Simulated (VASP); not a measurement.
# Cu: intraband terms of a metal's spectrum

Cu, Fm-3m (no. 225), 1 atom in the cell. PBE, independent-particle dielectric function; PAW potentials Cu (PBE set).

## Input

INCAR.step1:
```
SYSTEM = Cu
  PREC = Accurate
  ENCUT = 340
  ISMEAR = 1
  SIGMA = 0.1
  EDIFF = 1E-7
  LASPH = .TRUE.
  KPAR = 4
  LWAVE = .FALSE.
  LCHARG = .TRUE.
  LMAXMIX = 4
```

INCAR.step2:
```
SYSTEM = Cu
  PREC = Accurate
  ENCUT = 340
  ISMEAR = 0
  SIGMA = 0.3
  EDIFF = 1E-6
  LASPH = .TRUE.
  KPAR = 4
  LWAVE = .TRUE.
  LCHARG = .FALSE.
  LMAXMIX = 4
  ICHARG = 11
  NBANDS = 20
  NEDOS = 3000
  OMEGAMAX = 30
  CSHIFT = 0.1
```

INCAR.step3, as INCAR.step2 but for:
```
- LWAVE = .TRUE.
+ LWAVE = .FALSE.
+ LOPTICS = .TRUE.
+ ALGO = None
+ NELM = 1
+ ISTART = 1
```

INCAR.step4, as INCAR.step3 but for:
```
+ WPLASMAI = 0.03
```

INCAR.step5 to INCAR.step6 change the same tag again: WPLASMAI = 0.1, 0.3.

INCAR.step7, as INCAR.step6 but for:
```
- WPLASMAI = 0.3
+ RTIME = 20
```

INCAR.step8, as INCAR.step7 but for:
```
- RTIME = 20
+ RTIME = 5
```

INCAR.step9, as INCAR.step8 but for:
```
- RTIME = 5
+ LNABLA = .TRUE.
```

INCAR.step10, as INCAR.step9 but for:
```
- ISMEAR = 0
- LNABLA = .TRUE.
+ ISMEAR = -5
```

KPOINTS.step1:
```
k-points
0
Gamma
  13 13 13
```

KPOINTS.step2:
```
k-points
0
Gamma
  26 26 26
```

POSCAR:
```
Cu
1.0
    0.0000000000      1.8075000000      1.8075000000
    1.8075000000      0.0000000000      1.8075000000
    1.8075000000      1.8075000000      0.0000000000
Cu
1
Direct
    0.0000000000      0.0000000000      0.0000000000
```

Commands (each step's output is kept before the next begins):
```
cat potpaw_PBE.64/Cu/POTCAR > POTCAR
cp INCAR.step1 INCAR
cp KPOINTS.step1 KPOINTS
mpirun -np 4 vasp_std > vasp.out
cp INCAR.step2 INCAR
cp KPOINTS.step2 KPOINTS
mpirun -np 4 vasp_std > vasp.out
cp INCAR.step3 INCAR
mpirun -np 4 vasp_std > vasp.out
cp INCAR.step4 INCAR
mpirun -np 4 vasp_std > vasp.out
cp INCAR.step5 INCAR
mpirun -np 4 vasp_std > vasp.out
cp INCAR.step6 INCAR
mpirun -np 4 vasp_std > vasp.out
cp INCAR.step7 INCAR
mpirun -np 4 vasp_std > vasp.out
cp INCAR.step8 INCAR
mpirun -np 4 vasp_std > vasp.out
cp INCAR.step9 INCAR
mpirun -np 4 vasp_std > vasp.out
cp INCAR.step10 INCAR
mpirun -np 4 vasp_std > vasp.out
```

## Result

- Bands: 20

One ground state, settings moved in the last step alone:

| Settings | Plasma frequency (eV) | Im ε at 0.5 eV | Im ε at 1 eV | Im ε at 2 eV | Im ε at 4 eV | Time (s) |
|---|---|---|---|---|---|---|
| interband part alone | 8.82 | 0.1 | 0.5 | 6.5 | 6.1 | 18 |
| Drude term, WPLASMAI 0.03 | 8.82 | 18.7 | 2.8 | 6.8 | 6.2 | 17 |
| Drude term, WPLASMAI 0.1 | 8.82 | 59.9 | 8.2 | 7.5 | 6.2 | 15 |
| Drude term, WPLASMAI 0.3 | 8.82 | 137.3 | 21.9 | 9.3 | 6.5 | 14 |
| relaxation time RTIME 20 fs | 8.82 | 20.5 | 3.1 | 6.8 | 6.2 | 14 |
| relaxation time RTIME 5 fs | 8.82 | 76.7 | 10.6 | 7.8 | 6.3 | 14 |
| transversal form (LNABLA) | 8.95 | 0.1 | 0.5 | 6.1 | 6.1 | 13 |
| tetrahedron method | – | – | – | – | – | no result |

VASP 6.6.1 took 135 s on 4 cores (AMD EPYC 7R43 (Zen 3)), a shared host.
